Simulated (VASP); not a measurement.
# SiTe2 (P-3m1) in VASP: single point with PBEsol

Aim: the single point of SiTe2 with PBEsol.

Program: VASP 6.6.1. These are calculated values, not measurements. Logs are shortened: lines on timing, memory, paths and dates and some standing lists are left out, and cuts for length are marked.

## (1) The cell of the first run

Symmetry: P-3m1, No. 164, trigonal system. Conventional cell: a = 3.800 Å, b = 3.800 Å, c = 7.079 Å, α = 90.00°, β = 90.00°, γ = 120.00°. Si (site symmetry -3m) has 6 Te at 2.72 Å within 3.6 Å. Within 3.6 Å of Te (site symmetry 3m) lie 3 Si at 2.72 Å.

## (2) Single point, PBEsol

Input file INCAR:

```
PREC     = Accurate       # precision mode
ENCUT    = 500            # plane-wave cutoff, eV
EDIFF    = 1E-6           # SCF threshold, eV
ISMEAR   = -1             # smearing method
SIGMA    = 0.05           # smearing width, eV
LREAL    = F              # projectors in reciprocal space
LASPH    = T              # aspherical terms in the spheres
NELM     = 120            # most SCF steps
ALGO     = Normal         # electronic algorithm
ISIF     = 2              # what is computed and relaxed
LWAVE    = F              # write WAVECAR
LCHARG   = F              # write CHGCAR
GGA      = PS             # functional
NBANDS   = 15             # bands
GGA_COMPAT= F
```

Input file KPOINTS:

```
regular mesh
0
Gamma
  7 7 4
```

Input file POSCAR:

```
SiTe2
1.0
    3.8004700000      0.0000000000      0.0000000000
   -1.9002350000      3.2913040000      0.0000000000
    0.0000000000      0.0000000000      7.0790860000
Si Te
1 2
Direct
    0.0000000000      0.0000000000      0.0000000000
    0.3333333333      0.6666666667      0.7734080000
    0.6666666667      0.3333333333      0.2265920000
```

Potentials or basis: VASP PAW PBE potentials, release 64 (Si, Te).

Command:

```console
cat potpaw_PBE.64/Si/POTCAR potpaw_PBE.64/Te/POTCAR > POTCAR
mpirun -np 1 vasp_std > vasp.out
```

OUTCAR:

```text
PREC = Accurate
   ENCUT = 500
   EDIFF = 1E-6
   ISMEAR = -1
   LREAL = F
   LASPH = T
   NELM = 120
   ISIF = 2
   GGA = PS

 ion  position               nearest neighbor table
   1  0.000  0.000  0.000-   2 2.72   3 2.72   3 2.72   2 2.72   3 2.72   2 2.72
   2  0.333  0.667  0.773-   1 2.72   1 2.72   1 2.72
   3  0.667  0.333  0.227-   1 2.72   1 2.72   1 2.72

  LATTYP: Found a hexagonal cell.
 ALAT       =     3.8004700000
 C/A-ratio  =     1.8626869835

  Lattice vectors:

 A1 = (   3.8004700000,   0.0000000000,   0.0000000000)
 A2 = (  -1.9002350000,   3.2913040000,   0.0000000000)
 A3 = (   0.0000000000,   0.0000000000,   7.0790860000)

Analysis of symmetry for initial positions (statically):
=====================================================================
 Subroutine PRICEL returns:
 Original cell was already a primitive cell.

 Routine SETGRP: Setting up the symmetry group for a
 hexagonal supercell.

 Subroutine GETGRP returns: Found 12 space group operations
 (whereof 12 operations were pure point group operations)
 out of a pool of 24 trial point group operations.

The static configuration has the point symmetry D_3d.

Analysis of symmetry for dynamics (positions and initial velocities):
=====================================================================
 Subroutine PRICEL returns:
 Original cell was already a primitive cell.

 Routine SETGRP: Setting up the symmetry group for a
 hexagonal supercell.

 Subroutine GETGRP returns: Found 12 space group operations
 (whereof 12 operations were pure point group operations)
 out of a pool of 24 trial point group operations.

The dynamic configuration has the point symmetry D_3d.

 Subroutine INISYM returns: Found 12 space group operations
 (whereof 12 operations are pure point group operations),
 and found     1 'primitive' translations

----------------------------------------------------------------------------------------

                                     Primitive cell

  volume of cell :      88.5488

  direct lattice vectors                    reciprocal lattice vectors
     3.800470000  0.000000000  0.000000000     0.263125350  0.151915472  0.000000000
    -1.900235000  3.291304000  0.000000000     0.000000000  0.303830944  0.000000000
     0.000000000  0.000000000  7.079086000     0.000000000  0.000000000  0.141261174

  length of vectors
     3.800470000  3.800470376  7.079086000     0.303830974  0.303830944  0.141261174

  position of ions in fractional coordinates (direct lattice)
     0.000000000  0.000000000  0.000000000
     0.333333333  0.666666667  0.773408000
     0.666666667  0.333333333  0.226592000

  ion indices of the primitive-cell ions
   primitive index   ion index
                 1           1
                 2           2
                 3           3

----------------------------------------------------------------------------------------

 KPOINTS: regular mesh

Automatic generation of k-mesh.
 Grid dimensions read from file:
 generate k-points for:    7    7    4

 Generating k-lattice:

  Cartesian coordinates                     Fractional coordinates (reciprocal lattice)
     0.037589336  0.021702210  0.000000000     0.142857143 -0.000000000  0.000000000
     0.000000000  0.043404421  0.000000000     0.000000000  0.142857143  0.000000000
     0.000000000  0.000000000  0.035315294     0.000000000  0.000000000  0.250000000

  Length of vectors
     0.043404425  0.043404421  0.035315294

  Shift w.r.t. Gamma in fractional coordinates (k-lattice)
     0.000000000  0.000000000  0.000000000

 Subroutine IBZKPT returns following result:
 ===========================================

 Found     28 irreducible k-points:

 Following reciprocal coordinates:
            Coordinates               Weight
  0.000000  0.000000  0.000000      1.000000
  0.142857 -0.000000  0.000000      6.000000
  0.285714  0.000000  0.000000      6.000000
  0.428571  0.000000  0.000000      6.000000
  0.142857  0.142857  0.000000      6.000000
  0.285714  0.142857  0.000000     12.000000
[... 16 lines left out ...]
  0.285714  0.000000  0.500000      6.000000
  0.428571  0.000000  0.500000      6.000000
 [... further k-points ...]
   k-points           NKPTS =     28   k-points in BZ     NKDIM =     28   number of bands    NBANDS=     15
   number of dos      NEDOS =    301   number of ions     NIONS =      3
   total plane-waves  NPLWV =  42336
   dimension x,y,z NGX =    28 NGY =   28 NGZ =   54
   dimension x,y,z NGXF=    56 NGYF=   56 NGZF=  108
   ions per type =               1   2
   NGX,Y,Z   is equivalent  to a cutoff of  12.25, 12.25, 12.68 a.u.
   NGXF,Y,Z  is equivalent  to a cutoff of  24.50, 24.50, 25.36 a.u.
 SYSTEM =  unknown system
   PREC   = accura    normal or accurate (medium, high low for compatibility)
   ISTART =      0    job   : 0-new  1-cont  2-samecut
   ICHARG =      2    charge: 1-file 2-atom 10-const
   ISPIN  =      1    spin polarized calculation?
   LNONCOLLINEAR =      F non collinear calculations
   LSORBIT =      F    spin-orbit coupling
   LASPH  =      T    aspherical Exc in radial PAW
   ENCUT  =  500.0 eV  36.75 Ry    6.06 a.u.   6.93  6.93 12.91*2*pi/ulx,y,z
   NELM   =    120;   NELMIN=  2; NELMDL= -5     # of ELM steps
   EDIFF  = 0.1E-05   stopping-criterion for ELM
   LREAL  =      F    real-space projection
   EDIFFG = 0.1E-04   stopping-criterion for IOM
   NSW    =      0    number of steps for IOM
   IBRION =     -1    ionic relax: 0-MD 1-quasi-New 2-CG
   NFREE  =      0    steps in history (QN), initial steepest desc. (CG)
   ISIF   =      2    stress and relaxation
   ISYM   =      2    0-nonsym 1-usesym 2-fastsym
   POTIM  = 0.5000    time-step for ionic-motion
   TEBEG  =    0.0;   TEEND  =   0.0 temperature during run
   PSTRESS=    0.0 pullay stress
   NELECT =      16.0000    total number of electrons
   NUPDOWN=      -1.0000    fix difference up-down
   EMIN   =  10.00;   EMAX   =-10.00  energy-range for DOS
   EFERMI =   0.00;   METHOD = LEGACY
   ISMEAR =    -1;   SIGMA  =   0.05  broadening in eV -4-tet -1-fermi 0-gaus
   EFERMI_NEDOS =   21; number of points for ismear=-14 and -15
   IALGO  =     38    algorithm
   IMIX   =      4    mixing-type and parameters
     AMIX     =   0.40;   BMIX     =  1.00
     AMIX_MAG =   1.60;   BMIX_MAG =  1.00
  volume/ion in A,a.u.               =      29.52       199.19
  Fermi-wavevector in a.u.,A,eV,Ry     =   0.925523  1.748985 11.654659  0.856593
  Thomas-Fermi vector in A             =   2.051387
   LORBIT       =      0    0 simple, 1 ext, 2 COOP (PROOUT), +10 PAW based schemes
   GGA     = PS    functional components
   LHFCALC =     F    Hartree Fock is set to
   AEXX    =    0.0000 exact exchange contribution
   IVDW    =     0    specifies the selected vdW correction
   LEPSILON=     F    determine dielectric tensor
   LRPA    =     F    only Hartree local field effects (RPA)
 non-spin polarized calculation
  energy-cutoff  :      500.00
  volume of cell :       88.55
 maximum number of plane-waves:      2269
   NGX = 13   NGY = 13   NGZ = 25

 number of electron      16.0000001 magnetization

 Free energy of the ion-electron system (eV)
  ---------------------------------------------------
  ext. energy  EPLUGINS =         0.00000000
  ---------------------------------------------------
  free energy    TOTEN  =       -12.74965503 eV

  energy without entropy =      -12.74276108  energy(sigma->0) =      -12.74620806

 E-fermi :   5.4469     XC(G=0):  -9.1518

 val. band max:        5.3766519783   @ k =   0.0000   0.0000   0.5000
 cond. band min:       5.5439337711   @ k =   0.1429  -0.0000   0.5000
 fundamental gap:      0.1672817928
 Fermi energy:         5.4468592832

 k-point     1 :       0.0000    0.0000    0.0000
  band No.  band energies     occupation
      1      -8.0298      2.00000
      2      -6.0638      2.00000
      3      -0.9625      2.00000
      4       4.4593      2.00000
      5       4.7775      2.00000
      6       4.7775      2.00000
      7       5.3253      1.83842
      8       5.3253      1.83842
      9       6.3133      0.00000
     10       8.4591      0.00000
     11       8.7130      0.00000
     12       8.7130      0.00000
     13      10.2340      0.00000
     14      12.0301      0.00000
     15      12.0301      0.00000

 k-point     2 :       0.1429   -0.0000    0.0000
  band No.  band energies     occupation
      1      -7.7843      2.00000
      2      -5.8876      2.00000
      3      -0.8659      2.00000
      4       2.7579      2.00000
      5       3.9691      2.00000
      6       4.0277      2.00000
      7       4.6391      2.00000
      8       5.6090      0.07518
      9       7.2564      0.00000
     10       8.2284      0.00000
     11       8.9859      0.00000
     12       9.6370      0.00000
     13      10.6539      0.00000
     14      11.2559      0.00000
     15      12.5642      0.00000

 k-point     3 :       0.2857    0.0000    0.0000
  band No.  band energies     occupation
      1      -7.0775      2.00000
      2      -5.4593      2.00000
      3      -1.1087      2.00000
      4       0.9986      2.00000
      5       2.3799      2.00000
      6       3.1019      2.00000
      7       4.5937      2.00000
      8       5.3219      1.84807
      9       5.9415      0.00010
     10       8.7688      0.00000
     11       9.5330      0.00000
     12       9.5572      0.00000
     13      10.2339      0.00000
     14      12.5730      0.00000
     15      13.1210      0.00000
[... 343 lines left out ...]
 k-point    23 :       0.2857    0.0000    0.5000
  band No.  band energies     occupation
      1      -7.0171      2.00000
      2      -5.5965      2.00000
      3      -0.9723      2.00000
      4       1.1797      2.00000
      5       2.7379      2.00000
      6       3.1472      2.00000
      7       3.6253      2.00000
      8       5.1826      1.98991
      9       5.8766      0.00037
     10       8.9991      0.00000
     11       9.4269      0.00000
     12       9.7939      0.00000
     13      10.7111      0.00000
     14      12.6390      0.00000
     15      13.7964      0.00000

 k-point    24 :       0.4286    0.0000    0.5000
  band No.  band energies     occupation
      1      -6.0207      2.00000
      2      -5.3170      2.00000
      3      -2.2026      2.00000
      4       0.1218      2.00000
      5       2.6764      2.00000
      6       2.6819      2.00000
      7       4.1186      2.00000
      8       4.8398      1.99999
      9       4.8762      1.99998
     10       8.2445      0.00000
     11       8.8675      0.00000
     12       9.6103      0.00000
     13      10.1067      0.00000
     14      13.3492      0.00000
     15      13.5840      0.00000

 [... further k-points ...]

------------------------ aborting loop because EDIFF is reached ----------------------------------------

  FORCE on cell =-STRESS in cart. coord.  units (eV):
  Direction    XX          YY          ZZ          XY          YZ          ZX
  --------------------------------------------------------------------------------------
  -------------------------------------------------------------------------------------
  Total       -1.1736242     -1.1736245     -0.0732693     -0.0000000      0.0000000      0.0000000
  in kB      -21.2352380    -21.2352436     -1.3257153     -0.0000000      0.0000000      0.0000000
  external PRESSURE =     -14.5987323 kB  Pullay stress =       0.0000000 kB

 VOLUME and BASIS-vectors are now :
 -----------------------------------------------------------------------------
  energy-cutoff  :      500.00
  volume of cell :       88.55
      direct lattice vectors                 reciprocal lattice vectors
     3.800470000  0.000000000  0.000000000     0.263125350  0.151915472  0.000000000
    -1.900235000  3.291304000  0.000000000     0.000000000  0.303830944  0.000000000
     0.000000000  0.000000000  7.079086000     0.000000000  0.000000000  0.141261174

 POSITION                                       TOTAL-FORCE (eV/Angst)
 -----------------------------------------------------------------------------------
      0.00000      0.00000      0.00000        -0.000000      0.000000      0.000000
     -0.00000      2.19420      5.47502         0.000000     -0.000000     -0.058257
      1.90024      1.09710      1.60406        -0.000000      0.000000      0.058257
 -----------------------------------------------------------------------------------
    total drift:                                0.000000     -0.000000      0.000000

  FREE ENERGIE OF THE ION-ELECTRON SYSTEM (eV)
  ---------------------------------------------------
  free  energy   TOTEN  =       -12.7496550337 eV

  energy  without entropy=      -12.7427610815  energy(sigma->0) =      -12.74620806
```

Run time: 32 s. Hardware: 1 thread of Intel Xeon 8481C, shared host; peak memory 0.2 GiB.

Results:

| Property | Result |
| --- | --- |
| Free energy | -12.7497 eV |
| Pressure | -1.5 GPa |
| Largest force | 0.058 eV/Å |
| Band gap on the k mesh | zero (bands 8 and 9 overlap by 0.73 eV) |

Forces on the atoms (eV/Å):
```
Si   0.000  0.000  0.000
Te   0.000  0.000 -0.058
Te   0.000  0.000  0.058
```

Caveat: the PAW data sets were made with another functional, which shifts forces and pressure a little; spin-orbit coupling is left out, which moves the levels of the heavy elements; this functional lacks dispersion, which binds layers or chains, so the pressure and a relaxed spacing across them are unreliable.

The gap in the log of VASP goes by the Fermi energy; the results here count the filled bands.